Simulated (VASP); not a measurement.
# CaLaAl4 (F-43m) in VASP: a series of runs, part 2 of 2

VASP 6.6.1. Earlier steps stand in the parts before.

**3. Single point, PBEsol**

Contents of INCAR:

```
PREC = Accurate
ENCUT = 520
EDIFF = 1E-7
ISMEAR = 0
SIGMA = 0.1
LREAL = F
LASPH = T
NELM = 60
ALGO = Normal
ISIF = 2
LWAVE = F
LCHARG = F
GGA = PS
NBANDS = 26
```

Contents of KPOINTS:

```
regular mesh
0
Gamma
  6 6 6
```

Contents of POSCAR:

```
CaLaAl4
1.0
    0.0000000000      4.0438290000      4.0438290000
    4.0438290000      0.0000000000      4.0438290000
    4.0438290000      4.0438290000      0.0000000000
Ca La Al
1 1 4
Direct
    0.7500000000      0.7500000000      0.7500000000
    0.0000000000      0.0000000000      0.0000000000
    0.3749540000      0.3749540000      0.3749540000
    0.8751390000      0.3749540000      0.3749540000
    0.3749540000      0.3749540000      0.8751390000
    0.3749540000      0.8751390000      0.3749540000
```

Potentials or basis: VASP PAW PBE potentials, release 64 (Ca_sv, La, Al).

Started as:

```sh
$ cat potpaw_PBE.64/Ca_sv/POTCAR potpaw_PBE.64/La/POTCAR potpaw_PBE.64/Al/POTCAR > POTCAR
$ mpirun -np 1 vasp_std > vasp.out
```

OUTCAR:

```text
PREC = Accurate
   ENCUT = 520
   EDIFF = 1E-7
   ISMEAR = 0
   LREAL = F
   LASPH = T
   NELM = 60
   ISIF = 2
   GGA = PS

 ion  position               nearest neighbor table
   1  0.750  0.750  0.750-
   2  0.000  0.000  0.000-   4 3.35   6 3.35   4 3.35   5 3.35   5 3.35   6 3.35   3 3.35   3 3.35
                             3 3.35   4 3.35   5 3.35   6 3.35
   3  0.375  0.375  0.375-   4 2.86   5 2.86   6 2.86   4 2.86   6 2.86   5 2.86   2 3.35   2 3.35
                             2 3.35
   4  0.875  0.375  0.375-   3 2.86   5 2.86   6 2.86   6 2.86   5 2.86   3 2.86   2 3.35   2 3.35
                             2 3.35
   5  0.375  0.375  0.875-   3 2.86   4 2.86   6 2.86   6 2.86   4 2.86   3 2.86   2 3.35   2 3.35
                             2 3.35
   6  0.375  0.875  0.375-   3 2.86   4 2.86   5 2.86   4 2.86   5 2.86   3 2.86   2 3.35   2 3.35
                             2 3.35

  LATTYP: Found a face centered cubic cell.
 ALAT       =     8.0876580000

  Lattice vectors:

 A1 = (   0.0000000000,   4.0438290000,   4.0438290000)
 A2 = (   4.0438290000,   0.0000000000,   4.0438290000)
 A3 = (   4.0438290000,   4.0438290000,   0.0000000000)

Analysis of symmetry for initial positions (statically):
=====================================================================
 Subroutine PRICEL returns:
 Original cell was already a primitive cell.

 Routine SETGRP: Setting up the symmetry group for a
 face centered cubic supercell.

 Subroutine GETGRP returns: Found 24 space group operations
 (whereof 24 operations were pure point group operations)
 out of a pool of 48 trial point group operations.

The static configuration has the point symmetry T_d .

Analysis of symmetry for dynamics (positions and initial velocities):
=====================================================================
 Subroutine PRICEL returns:
 Original cell was already a primitive cell.

 Routine SETGRP: Setting up the symmetry group for a
 face centered cubic supercell.

 Subroutine GETGRP returns: Found 24 space group operations
 (whereof 24 operations were pure point group operations)
 out of a pool of 48 trial point group operations.

The dynamic configuration has the point symmetry T_d .

 Subroutine INISYM returns: Found 24 space group operations
 (whereof 24 operations are pure point group operations),
 and found     1 'primitive' translations

----------------------------------------------------------------------------------------

                                     Primitive cell

  volume of cell :     132.2539

  direct lattice vectors                    reciprocal lattice vectors
     0.000000000  4.043829000  4.043829000    -0.123645189  0.123645189  0.123645189
     4.043829000  0.000000000  4.043829000     0.123645189 -0.123645189  0.123645189
     4.043829000  4.043829000  0.000000000     0.123645189  0.123645189 -0.123645189

  length of vectors
     5.718837816  5.718837816  5.718837816     0.214159749  0.214159749  0.214159749

  position of ions in fractional coordinates (direct lattice)
     0.750000000  0.750000000  0.750000000
     0.000000000  0.000000000  0.000000000
     0.374954000  0.374954000  0.374954000
     0.875139000  0.374954000  0.374954000
     0.374954000  0.374954000  0.875139000
     0.374954000  0.875139000  0.374954000

[... 38 lines left out ...]
  0.166667  0.000000  0.000000      8.000000
  0.333333  0.000000  0.000000      8.000000
  0.500000  0.000000  0.000000      4.000000
  0.166667  0.166667  0.000000      6.000000
  0.333333  0.166667  0.000000     24.000000
[... 8 lines left out ...]
 -0.333333  0.333333  0.166667     24.000000
 -0.333333  0.500000  0.166667     12.000000
   k-points           NKPTS =     16   k-points in BZ     NKDIM =     16   number of bands    NBANDS=     26
   number of dos      NEDOS =    301   number of ions     NIONS =      6
   total plane-waves  NPLWV = 110592
   dimension x,y,z NGX =    48 NGY =   48 NGZ =   48
   dimension x,y,z NGXF=    96 NGYF=   96 NGZF=   96
   ions per type =               1   1   4
   NGX,Y,Z   is equivalent  to a cutoff of  13.95, 13.95, 13.95 a.u.
   NGXF,Y,Z  is equivalent  to a cutoff of  27.91, 27.91, 27.91 a.u.
 SYSTEM =  unknown system
   PREC   = accura    normal or accurate (medium, high low for compatibility)
   ISTART =      0    job   : 0-new  1-cont  2-samecut
   ICHARG =      2    charge: 1-file 2-atom 10-const
   ISPIN  =      1    spin polarized calculation?
   LNONCOLLINEAR =      F non collinear calculations
   LSORBIT =      F    spin-orbit coupling
   LASPH  =      T    aspherical Exc in radial PAW
   ENCUT  =  520.0 eV  38.22 Ry    6.18 a.u.  10.63 10.63 10.63*2*pi/ulx,y,z
   NELM   =     60;   NELMIN=  2; NELMDL= -5     # of ELM steps
   EDIFF  = 0.1E-06   stopping-criterion for ELM
   LREAL  =      F    real-space projection
   EDIFFG = 0.1E-05   stopping-criterion for IOM
   NSW    =      0    number of steps for IOM
   IBRION =     -1    ionic relax: 0-MD 1-quasi-New 2-CG
   NFREE  =      0    steps in history (QN), initial steepest desc. (CG)
   ISIF   =      2    stress and relaxation
   ISYM   =      2    0-nonsym 1-usesym 2-fastsym
   POTIM  = 0.5000    time-step for ionic-motion
   TEBEG  =    0.0;   TEEND  =   0.0 temperature during run
   PSTRESS=    0.0 pullay stress
   NELECT =      33.0000    total number of electrons
   NUPDOWN=      -1.0000    fix difference up-down
   EMIN   =  10.00;   EMAX   =-10.00  energy-range for DOS
   EFERMI =   0.00;   METHOD = LEGACY
   ISMEAR =     0;   SIGMA  =   0.10  broadening in eV -4-tet -1-fermi 0-gaus
   EFERMI_NEDOS =   21; number of points for ismear=-14 and -15
   IALGO  =     38    algorithm
   IMIX   =      4    mixing-type and parameters
     AMIX     =   0.40;   BMIX     =  1.00
     AMIX_MAG =   1.60;   BMIX_MAG =  1.00
  volume/ion in A,a.u.               =      22.04       148.75
  Fermi-wavevector in a.u.,A,eV,Ry     =   1.030647  1.947641 14.452566  1.062234
  Thomas-Fermi vector in A             =   2.164756
   LORBIT       =      0    0 simple, 1 ext, 2 COOP (PROOUT), +10 PAW based schemes
   GGA     = PS    functional components
   LHFCALC =     F    Hartree Fock is set to
   AEXX    =    0.0000 exact exchange contribution
   IVDW    =     0    specifies the selected vdW correction
   LEPSILON=     F    determine dielectric tensor
   LRPA    =     F    only Hartree local field effects (RPA)
 non-spin polarized calculation
 Gauss-broadening in eV      SIGMA  =   0.10
  energy-cutoff  :      520.00
  volume of cell :      132.25
 maximum number of plane-waves:      3593
 NGX is ok and might be reduce to    48
   NGX = 21   NGY = 21   NGZ = 21

 number of electron      32.9999999 magnetization

 Free energy of the ion-electron system (eV)
  ---------------------------------------------------
  ext. energy  EPLUGINS =         0.00000000
  ---------------------------------------------------
  free energy    TOTEN  =       -26.25413767 eV

  energy without entropy =      -26.23943658  energy(sigma->0) =      -26.24678713

 E-fermi :   6.6580     XC(G=0):  -9.8735

 val. band max:        6.6209649369   @ k =  -0.1667   0.1667   0.0000
 cond. band min:       6.7625419485   @ k =   0.5000   0.0000   0.0000
 fundamental gap:      0.1415770117
 Fermi energy:         6.6580265988

 k-point     1 :       0.0000    0.0000    0.0000
  band No.  band energies     occupation
      1     -33.9669      2.00000
      2     -25.8298      2.00000
      3     -15.1191      2.00000
      4     -15.1191      2.00000
      5     -15.1191      2.00000
      6      -9.6441      2.00000
[... 453 lines left out ...]
     25       8.8215      0.00000
     26       9.0842      0.00000

------------------------ aborting loop because EDIFF is reached ----------------------------------------

  FORCE on cell =-STRESS in cart. coord.  units (eV):
  Direction    XX          YY          ZZ          XY          YZ          ZX
  --------------------------------------------------------------------------------------
  -------------------------------------------------------------------------------------
  Total       -1.5970156     -1.5970156     -1.5970156      0.0000000     -0.0000000     -0.0000000
  in kB      -19.3468999    -19.3468999    -19.3468999      0.0000000     -0.0000000     -0.0000000
  external PRESSURE =     -19.3468999 kB  Pullay stress =       0.0000000 kB

 VOLUME and BASIS-vectors are now :
 -----------------------------------------------------------------------------
  energy-cutoff  :      520.00
  volume of cell :      132.25
      direct lattice vectors                 reciprocal lattice vectors
     0.000000000  4.043829000  4.043829000    -0.123645189  0.123645189  0.123645189
     4.043829000  0.000000000  4.043829000     0.123645189 -0.123645189  0.123645189
     4.043829000  4.043829000  0.000000000     0.123645189  0.123645189 -0.123645189

 POSITION                                       TOTAL-FORCE (eV/Angst)
 -----------------------------------------------------------------------------------
      6.06574      6.06574      6.06574         0.000000     -0.000000     -0.000000
      0.00000      0.00000      0.00000         0.000000      0.000000     -0.000000
      3.03250      3.03250      3.03250        -0.015181     -0.015181     -0.015181
      3.03250      5.05516      5.05516        -0.015181      0.015181      0.015181
      5.05516      5.05516      3.03250         0.015181      0.015181     -0.015181
      5.05516      3.03250      5.05516         0.015181     -0.015181      0.015181
 -----------------------------------------------------------------------------------
    total drift:                                0.000280      0.000280      0.000280

  FREE ENERGIE OF THE ION-ELECTRON SYSTEM (eV)
  ---------------------------------------------------
  free  energy   TOTEN  =       -26.2541376732 eV

  energy  without entropy=      -26.2394365782  energy(sigma->0) =      -26.24678713
```

stdout:

```text
POSCAR found type information on POSCAR CaLaAl
 POSCAR found :  3 types and       6 ions
 scaLAPACK will be used
 -----------------------------------------------------------------------------
|                                                                             |
|                                                                             |
|     You enforced a specific xc type in the INCAR file but a different       |
|     I HOPE YOU KNOW WHAT YOU ARE DOING!                                     |
|                                                                             |
 -----------------------------------------------------------------------------

 LDA part: xc-table for (Slater+PW92), standard interpolation
 POSCAR, INCAR and KPOINTS ok, starting setup
 FFT: planning ... GRIDC
 FFT: planning ... GRID_SOFT
 FFT: planning ... GRID
 WAVECAR not read
 entering main loop
```

Run time: 4.8 min. Hardware: 1 thread of AMD EPYC 7R43 (Zen 3), shared host; peak memory 0.31 GiB.

Results:

| Item | Value |
| --- | --- |
| Free energy | -26.2541 eV |
| Pressure | -1.9 GPa |
| Largest force | 0.026 eV/Å |

Forces on the atoms (eV/Å):
```
Ca   0.000  0.000  0.000
La   0.000  0.000  0.000
Al  -0.015 -0.015 -0.015
Al  -0.015  0.015  0.015
Al   0.015  0.015 -0.015
Al   0.015 -0.015  0.015
```

Caveat: the PAW data sets were made with another functional, which shifts forces and pressure a little; spin-orbit coupling is left out, which moves the levels of the heavy elements.
